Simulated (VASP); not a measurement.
# Lattice of LaSbTe, functional by functional, part 2 of 3

Which functional gives which lattice for LaSbTe? The starting structure is a computed structure from the Materials Project. The first relaxation on each setting starts from this cell expanded by 3 % in volume.

VASP 6.6.1.

Results so far: PBEsol 30.02 Å³ an atom; LDA 29.35 Å³ an atom; PBE 31.48 Å³ an atom.

## (5) Relaxation with PBEsol + D3(BJ)

Level of this step: PBEsol with D3(BJ); plane waves and PAW (La, Te, Sb) (VASP).

D3 with Becke-Johnson damping keeps a finite attraction at short range. This run starts from the cell of an earlier relaxation, which isn't shown; the restart sets up the plane waves anew.

Input file INCAR:

```
SYSTEM = LaSbTe
PREC = Accurate
ENCUT = 450
EDIFF = 1E-06
NELM = 100
ISMEAR = 0
SIGMA = 0.05
LREAL = .FALSE.
ALGO = Normal
GGA = PS
IVDW = 12
NBANDS = 28
LASPH = .TRUE.
LORBIT = 11
LWAVE = .FALSE.
LCHARG = .FALSE.
KPAR = 8
IBRION = 2
NSW = 50
ISIF = 3
EDIFFG = -0.006
```

Input file POSCAR:

```
LaSbTe
1.0
    4.3030603620      0.0000000000      0.0000000000
    0.0000000000      4.3030603620      0.0000000000
    0.0000000000      0.0000000000      9.2979273312
La Te Sb
2 2 2
Direct
    0.5000000000      0.0000000000      0.2775009023
    0.0000000000      0.5000000000      0.7224990977
    0.5000000000      0.0000000000      0.6286166826
    0.0000000000      0.5000000000      0.3713833174
    0.5000000000      0.5000000000      0.0000000000
    0.0000000000      0.0000000000      0.0000000000
```

Input file KPOINTS:

```
Automatic mesh
0
Gamma
6 6 4
0 0 0
```

The projector-augmented-wave data sets are La, Te and Sb (PBE family, release 64).

Command:

```sh
mpirun -np 8 vasp_std
```

What it wrote:

```text
[banner, memory and clock lines left out]
running    8 mpi-ranks, on    1 nodes
[...]
[... a notice as in an earlier step ...]

 [... a notice as in an earlier step ...]

 LDA part: xc-table for (Slater+PW92), standard interpolation
 POSCAR, INCAR and KPOINTS ok, starting setup
[...]
entering main loop
       N       E                     dE             d eps       ncg     rms          rms(c)
DAV:   1     0.417364518857E+03    0.41736E+03   -0.14294E+04  1680   0.163E+03
DAV:   2     0.540587931722E+02   -0.36331E+03   -0.35500E+03  2336   0.323E+02
DAV:   3    -0.274150170333E+02   -0.81474E+02   -0.79297E+02  2652   0.168E+02
DAV:   4    -0.343542650889E+02   -0.69392E+01   -0.68642E+01  3112   0.533E+01
[...]
DAV:  13    -0.346009516473E+02   -0.13461E-04   -0.77140E-05  3360   0.413E-02    0.117E-02
DAV:  14    -0.346009561702E+02   -0.45229E-05   -0.27843E-05  3144   0.284E-02    0.268E-03
DAV:  15    -0.346009564875E+02   -0.31728E-06   -0.38111E-06  2064   0.110E-02
   1 F= -.37823150E+02 E0= -.37822477E+02  d E =-.378232E+02
[...]
reached required accuracy - stopping structural energy minimisation
```

Elapsed: 16 s, on 8 MPI ranks of Intel Xeon 6975P-C (Granite Rapids), shared host; peak memory 2.8 GiB; 1.8 min of CPU time.

Parts of OUTCAR (step 5):

```text
 Edisp (eV)   -3.22219

  Total       0.01187     0.01187    -0.00306     0.00000     0.00000     0.00000
  in kB       0.11045     0.11045    -0.02846     0.00000     0.00000     0.00000
  external pressure =        0.06 kB  Pullay stress =        0.00 kB

 POSITION                                       TOTAL-FORCE (eV/Angst)
 -----------------------------------------------------------------------------------
      2.15153      0.00000      2.58018        -0.000000     -0.000000      0.000293
      0.00000      2.15153      6.71774         0.000000     -0.000000     -0.000293
      2.15153      0.00000      5.84483        -0.000000     -0.000000      0.000044
      0.00000      2.15153      3.45310         0.000000     -0.000000     -0.000044
      2.15153      2.15153      0.00000         0.000000      0.000000      0.000000
      0.00000      0.00000      0.00000         0.000000      0.000000      0.000000
 -----------------------------------------------------------------------------------
    total drift:                                0.000000      0.000000     -0.000000

  FREE ENERGIE OF THE ION-ELECTRON SYSTEM (eV)
  ---------------------------------------------------
  free  energy   TOTEN  =       -37.8231501376 eV

  energy  without entropy=      -37.8218047955  energy(sigma->0) =      -37.82247747

[... 2 parts as in an earlier step ...]

[... 2 further parts left out ...]
[key lines of the parts left out:]
E-fermi :   8.2774
```

With PBEsol + D3(BJ) the relaxed cell holds 28.694 Å³ an atom, -9.11 % against the starting cell, with a = 4.303 Å and c = 9.298 Å. That is -4.42 % from PBEsol.

## (6) Relaxation with r2SCAN

r2SCAN adds the kinetic-energy density, costs more than a GGA and is run with LASPH. This run starts from the cell of an earlier relaxation, which isn't shown; the restart sets up the plane waves anew.

INCAR, as its differences from that of step 5:

```diff
@@ -9,6 +9,5 @@
 ALGO = Normal
-GGA = PS
-IVDW = 12
+METAGGA = R2SCAN
+LASPH = .TRUE.
 NBANDS = 28
-LASPH = .TRUE.
 LORBIT = 11
```

Input file POSCAR:

```
LaSbTe
1.0
    4.4056849941      0.0000000000      0.0000000000
    0.0000000000      4.4056849941      0.0000000000
    0.0000000000      0.0000000000      9.7560915200
La Te Sb
2 2 2
Direct
    0.5000000000      0.0000000000      0.2785092233
    0.0000000000      0.5000000000      0.7214907767
    0.5000000000      0.0000000000      0.6267253090
    0.0000000000      0.5000000000      0.3732746910
    0.5000000000      0.5000000000      0.0000000000
    0.0000000000      0.0000000000      0.0000000000
```

KPOINTS is that of step 5.

Command:

```sh
mpirun -np 8 vasp_std
```

What it wrote:

```text
[banner, memory and clock lines left out]
running    8 mpi-ranks, on    1 nodes
[...]
[... a notice as in an earlier step ...]

 [... a notice as in an earlier step ...]

 LDA part: xc-table for (None), standard interpolation
 POSCAR, INCAR and KPOINTS ok, starting setup
[...]
entering main loop
       N       E                     dE             d eps       ncg     rms          rms(c)
DAV:   1     0.289780796961E+03    0.28978E+03   -0.14591E+04  1680   0.161E+03
DAV:   2    -0.875248399556E+02   -0.37731E+03   -0.36934E+03  2360   0.337E+02
DAV:   3    -0.171832294744E+03   -0.84307E+02   -0.82168E+02  2672   0.170E+02
DAV:   4    -0.179069121678E+03   -0.72368E+01   -0.72118E+01  3148   0.557E+01
[...]
DAV:  29    -0.170670441819E+03   -0.15259E-03   -0.10946E-04  3216   0.705E-02    0.828E-03
DAV:  30    -0.170670447143E+03   -0.53241E-05   -0.17697E-05  3120   0.231E-02    0.133E-02
DAV:  31    -0.170670447788E+03   -0.64547E-06   -0.12732E-06  1840   0.736E-03
[...]
DAV:   4    -0.170670439002E+03    0.96636E-05   -0.58712E-05  2952   0.656E-02    0.114E-02
DAV:   5    -0.170670430011E+03    0.89911E-05   -0.33916E-05  2984   0.465E-02    0.439E-03
DAV:   6    -0.170670430781E+03   -0.77064E-06   -0.47621E-05  3088   0.431E-02    0.546E-03
DAV:   7    -0.170670429272E+03    0.15087E-05   -0.92267E-06  2800   0.247E-02    0.424E-03
DAV:   8    -0.170670429059E+03    0.21373E-06   -0.10635E-06  1792   0.894E-03
   2 F= -.17067043E+03 E0= -.17067012E+03  d E =0.187293E-04
 trial-energy change:    0.000019  1 .order    0.000001   -0.000025    0.000026
 step:   0.4833(harm=  0.4833)  dis= 0.00011  next Energy=  -170.670454 (dE=-0.597E-05)
[...]
N       E                     dE             d eps       ncg     rms          rms(c)
DAV:   1    -0.170670446178E+03   -0.16905E-04   -0.68730E-04  2908   0.269E-01    0.214E-02
DAV:   2    -0.170670438347E+03    0.78311E-05   -0.36466E-05  2764   0.515E-02    0.106E-02
DAV:   3    -0.170670436251E+03    0.20958E-05   -0.10765E-05  2928   0.273E-02    0.324E-03
DAV:   4    -0.170670436777E+03   -0.52604E-06   -0.45526E-06  2288   0.180E-02
   3 F= -.17067044E+03 E0= -.17067014E+03  d E =0.110111E-04
[...]
reached required accuracy - stopping structural energy minimisation
```

Run time: 2 min. Hardware: 8 MPI ranks; peak memory 3.2 GiB.

From OUTCAR (step 6):

```text
  Total       -0.0210431     -0.0210431     -0.0358536      0.0000000      0.0000000      0.0000000
  in kB       -0.1779905     -0.1779905     -0.3032633      0.0000000      0.0000000      0.0000000
  external PRESSURE =      -0.2197481 kB  Pullay stress =       0.0000000 kB

 POSITION                                       TOTAL-FORCE (eV/Angst)
 -----------------------------------------------------------------------------------
      2.20316      0.00000      2.71708         0.000000      0.000000      0.003388
      0.00000      2.20316      7.03893         0.000000      0.000000     -0.003388
      2.20316      0.00000      6.11423        -0.000000     -0.000000     -0.003823
      0.00000      2.20316      3.64179        -0.000000      0.000000      0.003823
      2.20316      2.20316      0.00000        -0.000000      0.000000      0.000000
      0.00000      0.00000      0.00000        -0.000000     -0.000000      0.000000
 -----------------------------------------------------------------------------------
    total drift:                                0.000000      0.000000     -0.000000

  FREE ENERGIE OF THE ION-ELECTRON SYSTEM (eV)
  ---------------------------------------------------
  free  energy   TOTEN  =      -170.6704367770 eV

  energy  without entropy=     -170.6698342380  energy(sigma->0) =     -170.67013551

[... 2 parts as in an earlier step ...]

[... 2 further parts left out ...]
[key lines of the parts left out:]
E-fermi :   7.1714
```

With r2SCAN the relaxed cell holds 31.570 Å³ an atom, +0.00 % against the starting cell, with a = 4.406 Å and c = 9.756 Å. That is +5.16 % from PBEsol.

## (7) Relaxation with r2SCAN + rVV10

rVV10 adds a nonlocal correlation energy for dispersion. This run starts from the cell of an earlier relaxation, which isn't shown; the restart sets up the plane waves anew.

INCAR, as its differences from that of step 6:

```diff
@@ -10,2 +10,6 @@
 METAGGA = R2SCAN
+LUSE_VDW = .TRUE.
+IVDW_NL = 2
+BPARAM = 11.95
+CPARAM = 0.0093
 LASPH = .TRUE.
```

Input file POSCAR:

```
LaSbTe
1.0
    4.3938963395      0.0000000000      0.0000000000
    0.0000000000      4.3938963395      0.0000000000
    0.0000000000      0.0000000000      9.6904136881
La Te Sb
2 2 2
Direct
    0.5000000000      0.0000000000      0.2784357078
    0.0000000000      0.5000000000      0.7215642922
    0.5000000000      0.0000000000      0.6267844477
    0.0000000000      0.5000000000      0.3732155523
    0.5000000000      0.5000000000      0.0000000000
    0.0000000000      0.0000000000      0.0000000000
```

KPOINTS is that of step 6.

Command:

```sh
mpirun -np 8 vasp_std
```

What it wrote:

```text
[banner, memory and clock lines left out]
running    8 mpi-ranks, on    1 nodes
[...]
[... a notice as in an earlier step ...]

|                                                                             |
|               ----> ADVICE to this user running VASP <----                  |
|                                                                             |
|     You have switched on vdW-DFT.                                           |
|     This routine was written and supplied by Jiri Klimes. We recommend      |
|     that you carefully read and cite the following publications:            |
|       J. Klimes, D.R. Bowler, A. Michelides                                 |
|          J. Phys.: Cond Matt. 22 022201 (2010)                              |
|       J. Klimes, D.R. Bowler, A. Michelides                                 |
|          Phys. Rev. B. 83, 195131 (2011)                                    |
|     and references therein.                                                 |
[...]
Total rVV10 correction in eV:      0.9651720    59.9900454
Total rVV10 correction in eV:      0.9651919    59.9900668
Total rVV10 correction in eV:      0.9651919    59.9900668
Total rVV10 correction in eV:      0.9651919    59.9900668
Total rVV10 correction in eV:      0.9651919    59.9900668
Total rVV10 correction in eV:      0.9651919    59.9900668
Total rVV10 correction in eV:      0.9651919    59.9900668
Total rVV10 correction in eV:      0.9651919    59.9900668
Total rVV10 correction in eV:      0.9651919    59.9900668
   1 F= -.16969800E+03 E0= -.16969744E+03  d E =-.169698E+03
[... from here on, the cycles between the ionic steps are left out ...]
   2 F= -.16969793E+03 E0= -.16969739E+03  d E =0.718434E-04
   3 F= -.16969800E+03 E0= -.16969744E+03  d E =0.227386E-05
   4 F= -.16969800E+03 E0= -.16969744E+03  d E =0.194271E-05
   5 F= -.16969800E+03 E0= -.16969744E+03  d E =0.425314E-06
   6 F= -.16969800E+03 E0= -.16969744E+03  d E =0.826565E-06
   7 F= -.16969800E+03 E0= -.16969744E+03  d E =0.138006E-05
   8 F= -.16969801E+03 E0= -.16969746E+03  d E =-.697524E-05
 trial-energy change:   -0.000007  1 .order   -0.000008   -0.000010   -0.000006
 step:   1.8330(harm=  1.8330)  dis= 0.00059  next Energy=  -169.698013 (dE=-0.115E-04)
 reached required accuracy - stopping structural energy minimisation
```

Wall time 6.4 min (8 MPI ranks); peak memory 5 GiB.

From OUTCAR (step 7):

```text
  Total        0.0050889      0.0050889      0.0227327      0.0000000      0.0000000      0.0000000
  in kB        0.0435819      0.0435819      0.1946837      0.0000000      0.0000000      0.0000000
  external PRESSURE =       0.0939491 kB  Pullay stress =       0.0000000 kB

 POSITION                                       TOTAL-FORCE (eV/Angst)
 -----------------------------------------------------------------------------------
      2.19673      4.39346      2.69871         0.000000      0.000000     -0.002059
     -0.00000      2.19673      6.99339        -0.000000      0.000000      0.002059
      2.19673      4.39346      6.07459         0.000000     -0.000000     -0.005381
     -0.00000      2.19673      3.61751        -0.000000     -0.000000      0.005381
      2.19673      2.19673     -0.00000        -0.000000      0.000000      0.000000
      0.00000      0.00000      0.00000        -0.000000     -0.000000      0.000000
 -----------------------------------------------------------------------------------
    total drift:                                0.000000      0.000000      0.000000

  FREE ENERGIE OF THE ION-ELECTRON SYSTEM (eV)
  ---------------------------------------------------
  free  energy   TOTEN  =      -169.6980085136 eV

  energy  without entropy=     -169.6969155452  energy(sigma->0) =     -169.69746203

[... 2 parts as in an earlier step ...]

[... 2 further parts left out ...]
[key lines of the parts left out:]
E-fermi :   7.3098
```

With r2SCAN + rVV10 the relaxed cell holds 31.180 Å³ an atom, -1.23 % against the starting cell, with a = 4.393 Å and c = 9.692 Å. That is +3.86 % from PBEsol.

## (8) Relaxation with rev-vdW-DF2

rev-vdW-DF2 revises the exchange of vdW-DF2 for solids. This run starts from the cell of an earlier relaxation, which isn't shown; the restart sets up the plane waves anew.

INCAR, as its differences from that of step 7:

```diff
@@ -9,7 +9,8 @@
 ALGO = Normal
-METAGGA = R2SCAN
+GGA = MK
+AGGAC = 0
 LUSE_VDW = .TRUE.
-IVDW_NL = 2
-BPARAM = 11.95
-CPARAM = 0.0093
+PARAM1 = 0.1234
+PARAM2 = 0.711357
+ZAB_VDW = -1.8867
 LASPH = .TRUE.
```

Input file POSCAR:

```
LaSbTe
1.0
    4.4013941295      0.0000000000      0.0000000000
    0.0000000000      4.4013941295      0.0000000000
    0.0000000000      0.0000000000      9.5749260162
La Te Sb
2 2 2
Direct
    0.5000000000      0.0000000000      0.2779768102
    0.0000000000      0.5000000000      0.7220231898
    0.5000000000      0.0000000000      0.6280157861
    0.0000000000      0.5000000000      0.3719842139
    0.5000000000      0.5000000000      0.0000000000
    0.0000000000      0.0000000000      0.0000000000
```

KPOINTS is that of step 7.

Command:

```sh
mpirun -np 8 vasp_std
```

What it wrote:

```text
[banner, memory and clock lines left out]
running    8 mpi-ranks, on    1 nodes
[...]
[... a notice as in an earlier step ...]

 [... a notice as in an earlier step ...]

 [... a notice as in an earlier step ...]

 LDA part: xc-table for (Slater+PW92), standard interpolation
 POSCAR, INCAR and KPOINTS ok, starting setup
[...]
entering main loop
       N       E                     dE             d eps       ncg     rms          rms(c)
DAV:   1     0.428802887928E+03    0.42880E+03   -0.14165E+04  1680   0.159E+03
DAV:   2     0.630140313834E+02   -0.36579E+03   -0.35739E+03  2352   0.319E+02
DAV:   3    -0.149335588516E+02   -0.77948E+02   -0.75943E+02  2644   0.161E+02
DAV:   4    -0.213645182825E+02   -0.64310E+01   -0.63240E+01  3052   0.512E+01
[...]
DAV:  13    -0.217623750223E+02   -0.12914E-05   -0.12588E-05  3024   0.225E-02    0.915E-03
DAV:  14    -0.217623736603E+02    0.13620E-05   -0.76507E-06  2888   0.229E-02    0.361E-03
DAV:  15    -0.217623738437E+02   -0.18342E-06   -0.53986E-07  1680   0.629E-03
   1 F= -.21762374E+02 E0= -.21761901E+02  d E =-.217624E+02
[...]
reached required accuracy - stopping structural energy minimisation
```

Wall time 65 s (8 MPI ranks); peak memory 5.5 GiB.

[end of part 2 of 3]

[Lines on the potential files, build, host, timing and source positions are cut from VASP's logs without a mark.]

[Logs are printed without paths, hosts, clocks, repeated set-up lines and the standing remarks that a program may print on its own settings, such as how far it seeks lower states.]

[Hosts, paths, dates, database ids (printed as entryN), source tags and the programs' standing remarks are cut or masked in the printed files.]
